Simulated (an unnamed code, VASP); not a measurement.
## AlRu in two plane-wave programs

One calculation is typed for both programs; each brings its own data sets. How far apart do they land? The cell is taken from a series of runs on this material, whose earlier steps may have relaxed, scaled, displaced or heated it; both programs get it as it stands.

Program: the unnamed code. Level of theory: plane waves, with VASP 6.6.1 beside it; PBEsol. Results are calculated unless marked as measured.

## 1. Set-up

Symmetry: P4/mmm, No. 123, tetragonal system. Conventional cell: a = 2.939 Å, b = 2.939 Å, c = 3.095 Å, α = 90.00°, β = 90.00°, γ = 90.00°. Nearest to Al lie 8 Ru at 2.59 Å. Nearest to Ru lie 8 Al at 2.59 Å. Farther neighbours are not listed.

Coordinates:

```cif
data_structure
_symmetry_space_group_name_H-M 'P4/mmm'
_symmetry_Int_Tables_number 123
_cell_length_a 2.9391
_cell_length_b 2.9391
_cell_length_c 3.0950
_cell_angle_alpha 90.000
_cell_angle_beta 90.000
_cell_angle_gamma 90.000
_cell_volume 26.74
loop_
_atom_site_label
_atom_site_type_symbol
_atom_site_symmetry_multiplicity
_atom_site_Wyckoff_symbol
_atom_site_fract_x
_atom_site_fract_y
_atom_site_fract_z
_atom_site_occupancy
Al1 Al 1 a 0.00000 0.00000 0.00000 1
Ru1 Ru 1 d 0.50000 0.50000 0.50000 1
```

## 2. The unnamed code: zone-centre phonons, PBEsol

The unnamed code runs on its PAW soft_1 files.

Second derivatives magnify differences that forces hide, and they need a tight electronic threshold.

Contents of input.yaml:

```yaml
crystal:
  lattice:
    - [2.9391332643, 0.0, 0.0]
    - [0.0, 2.9391332643, 0.0]
    - [0.0, 0.0, 3.0950467061]
  atoms:
    - { symbol: Al, position: [0.0, 0.0, 0.0] }
    - { symbol: Ru, position: [0.5, 0.5, 0.5] }
kpoints:
  mp_grid: { grid: [16, 16, 16] }
hamiltonian:
  xc: pbesol
  pseudopotentials: { kind: paw, paw: { folder: soft_1 }, xc_functional: pbe }
scf:
  occupations: { method: methfessel_paxton, width: 0.2 }
output:
  eigenvalues: true
phonons:
  method: dfpt
```

The run is started by

```sh
$ dft run input.yaml --threads 4 --pin off --max-ram 10240MiB --backend cpu --events-out ev --progress --plain --runs-dir out
```

Numbers of over 12 decimals in the logs are rounded to 6 here.

Output:

```text
zone centre: on kpoints.mp_grid the ground state, and the responses unless they are solved on pairs of k-points, stand on 729 of the mesh's 4096 k-points, reduced under 8 symmetry operations, with k and −k counted as one. Each operation leaves every solved displacement unchanged or reverses it
Engine: dft, x86_64-unknown-linux-gnu
Pseudopotentials: kind: paw
Pseudopotential: Al, paw, valence charge 3, recommended cutoff 420 eV (normal), soft_1/Al.paw
Pseudopotential: Ru, paw, valence charge 16, recommended cutoff 420 eV (normal), soft_1/Ru.paw
Functional definition: PBEsol
  exchange = pbesol_x
  correlation = pbesol_c
Crystal: 2 atoms, lattice volume = 26.737 Å³
Basis set: ecut = 420 eV, 511 PW (Γ), exchange–correlation on 40×40×48 points (8 copies of the dense FFT grid, shifted against one another)
Bands: 14, of which v1, the nominal top of the filled ones, is band 10 counted from 1 (9 counted from 0)
Symmetry: 16 space group operations
k-points: 729 of 4096 (irreducible under 8 space group operations)
Non-local potential: Al, projectors of the file, l = 0: 2, l = 1: 2, l = 2: 1
Non-local potential: Ru, projectors of the file, l = 0: 3, l = 1: 2, l = 2: 2, l = 3: 1
PAW form: soft (Blöchl's): semilocal exchange-correlation on the pseudo side does not see the compensation charge
PAW frozen core: Al, regenerated for the run's functional, and the local potential with it (the file was generated under x = pbe(κ = 0.804, μ = 0.219515), c = pbe(β = 0.066725))
PAW frozen core: Ru, regenerated for the run's functional, and the local potential with it (the file was generated under x = pbe(κ = 0.804, μ = 0.219515), c = pbe(β = 0.066725))
PAW one-centre angular grid: Al, 110 points (default); XC on 64 Gauss nodes
PAW one-centre angular grid: Ru, 590 points (default); XC on 64 Gauss nodes
Initial density: superposition of atomic densities (chi_scale 0.1, normalization cell, long waves kept (reshape's long-wave potential 0.00 eV rms))
Initial wavefunctions: pseudopotential atomic-orbital guess
Functional: x = pbesol(κ = 0.804, μ = 0.123457), c = pbesol(β = 0.046)
SCF iter   1: F=—  HF=-6343.351187 eV  |F-HF|=—  |Δ(HF+E_count)|=         —  Δρ=1.16e-1  dr2=4.30e0  ethr=3.10e-3  ⟨swp⟩=4.8  Hψ=48445  notcnv=0
preconditioner: auto → none  [metal: Δε(μ)=0.009 eV  Ē_g=8.767 eV  σ=0.200 eV  W_gap=0.04  n_scr=6 (ndim 8)  ℏωp=23.8 eV  f_vac=0.000  D(μ)=1.45/eV (n_scr^D=18)  sad-step TF]
SCF iter   2: F=—  HF=-6342.690393 eV  |F-HF|=—  |Δ(HF+E_count)|=   6.61e-1  S|Δr|=    0.00e0  Δρ=6.90e-2  dr2=1.59e0  ethr=3.10e-3  ⟨swp⟩=2.9  Hψ=23680  notcnv=0  defer=52
SCF iter   3: F=—  HF=-6342.322280 eV  |F-HF|=—  |Δ(HF+E_count)|=   3.68e-1  S|Δr|=    0.00e0  Δρ=3.90e-3  dr2=4.07e-3  ethr=3.10e-3  ⟨swp⟩=2.1  Hψ=17170  notcnv=0  defer=52
SCF iter   4: F=—  HF=-6342.321650 eV  |F-HF|=—  |Δ(HF+E_count)|=   6.30e-4  S|Δr|=    0.00e0  Δρ=6.14e-4  dr2=4.32e-5  ethr=2.14e-5  ⟨swp⟩=1.6  Hψ=17128  notcnv=0  defer=52
SCF iter   5: F=—  HF=-6342.321656 eV  |F-HF|=—  |Δ(HF+E_count)|=   5.50e-6  S|Δr|=    0.00e0  Δρ=2.93e-4  dr2=1.77e-5  ethr=2.27e-7  ⟨swp⟩=2.0  Hψ=17038  notcnv=0  defer=52
SCF iter   6: F=—  HF=-6342.321650 eV  |F-HF|=—  |Δ(HF+E_count)|=   6.08e-6  S|Δr|=    0.00e0  Δρ=4.24e-5  dr2=2.50e-7  ethr=9.34e-8  ⟨swp⟩=2.7  Hψ=16855  notcnv=0  defer=52
SCF iter   7: F=—  HF=-6342.321649 eV  |F-HF|=—  |Δ(HF+E_count)|=   1.29e-6  S|Δr|=    0.00e0  Δρ=8.43e-6  dr2=1.44e-8  ethr=1.32e-9  ⟨swp⟩=2.0  Hψ=16296  notcnv=0  defer=52
SCF iter   8: F=—  HF=-6342.321649 eV  |F-HF|=—  |Δ(HF+E_count)|=   4.18e-9  S|Δr|=    0.00e0  Δρ=9.22e-7  dr2=1.12e-10  ethr=7.60e-11  ⟨swp⟩=2.6  Hψ=15259  notcnv=0  defer=52
SCF iter   9: F=-6342.321649 eV  HF=-6342.321649 eV  |F-HF|=2.73e-12  |Δ(HF+E_count)|=  5.18e-11  S|Δr|=    0.00e0  Δρ=1.07e-7  dr2=1.16e-12  ethr=1.00e-12  ⟨swp⟩=5.5  Hψ=41335  notcnv=0
SCF 1 converged in 9 iterations: F = -6342.321649 eV  dr2 = 1.16e-12
  greatest PAW one-centre occupation: 1.000 electrons in one spin orbital (limit 2), on the Ru atom at site 1 (counted from 0), in its partial waves of l = 0
DFPT response loops at Γ: preconditioner auto → Kerker (q_TF=auto, 2.577 Å⁻¹) (partly filled bands, converged f_vac=0.000); β = 1.00, the filter's whole step (`scf.mixing.beta` (0.50) is not read by the response loops under this deck's `scf.mixing.preconditioner`; to damp them name `kerker` or `kerker_dos`, under which they read `scf.mixing.beta`, and type it under 1.00, their step now; both keys bind the ground state too); Broyden in place of MSR1
SCF converged after 9 iterations
Stability not checked: this state was not tested for a lower state beside it, because cold or Methfessel-Paxton smearing, or corrected tetrahedra, fill the levels in a way that the test cannot read (fill_not_monotonic; see scf.lower_state_search)
Free energy (F): -6342.321649 eV
Harris-Foulkes:  -6342.321649 eV  (|F-HF|=2.73e-12)
Internal energy: -6342.320185 eV  (E = F + TS)
E sigma→0 (E₀):  -6342.321283 eV
Entropy (-TS):   -0.001463 eV (-0.732 meV/atom)
Fermi energy:    15.935129 eV
--- Per-component energies (eV) ---
  E_band       = -123.319934
  E_kinetic    = 487.963369
  E_local      = -1813.379298  (includes V_loc(G=0)·N_el)
  E_nonlocal   = 427.417931
  E_hartree    = 656.811679
  E_xc         = -208.181002
  E_vxc        = -246.043591  (∫ρ·V_xc dr)
  E_paw        = -3898.554900  (= ΣΔE_a)
  E_vpaw       = -292.902365  (= ΣTr[D̂ρ^β])
  E_aug_tail   = 0.000646  (compensation charges beyond the density's cutoff)
  E_ewald      = -1994.671044
  E_core_change = 0.272436  (= ΣΔE_core)
  E_smearing   = -0.001463  (= −TS)
  E_closure    = -0.000000  (closes the sum)
  Σ components = -6342.321649   (vs F -6342.321649, Δ=0.00e0)
--- Band table (eV; the first three rows and the last of 729) ---
  k-point 0: bands = [... 6 lower, 12.3173, 16.0126, 16.0126, 16.3229, 20.9631, 22.5115, 22.5115, 26.7537]
  k-point 1: bands = [... 6 lower, 12.3396, 15.9374, 15.9374, 16.3299, 20.6630, 22.6482, 22.6482, 26.5807]
  k-point 2: bands = [... 6 lower, 12.4041, 15.7359, 15.7359, 16.3500, 19.9543, 23.0336, 23.0336, 26.1227]
  k-point 728: bands = [... 6 lower, 11.3107, 17.3400, 17.7371, 18.5317, 19.8059, 20.1224, 20.1224, 24.2252]
--- Phonons (Γ-DFPT): 4 representative perturbations + reference, on 729 of 4096 k-points (Σ response iterations 12) ---
  k mesh reduced under 8 symmetry operations, with k and −k counted as one. Each operation leaves every solved displacement unchanged or reverses it
  ASR residual: 8.370e-5 → 0.000e0 eV/Å²; symmetrization residual: 2.319e-6 eV/Å²
  ASR residual per site (eV/Å²): 2.02e-5 8.37e-5
  Γ frequencies (cm⁻¹): 0.00 0.00 0.00 307.30 307.30 318.59
  non-analytic LO–TO correction: not included (Born effective charges unavailable; polar crystals: no LO–TO splitting at Γ)
```

Wall time 19 s (4 threads of Intel Xeon Platinum 8488C (Sapphire Rapids), shared host); peak memory 1 GiB.

(Part 1 of 2 ends here.)

[Lines on the potential files, build, host, timing and source positions are cut from VASP's logs without a mark.]

[Logs are printed without paths, hosts, clocks, repeated set-up lines and the standing remarks that a program may print on its own settings, such as how far it seeks lower states.]

[Hosts, paths, dates, database ids (printed as entryN), source tags and the programs' standing remarks are cut or masked in the printed files.]

[VASP runs that did not converge can be left out without a line of their own.]
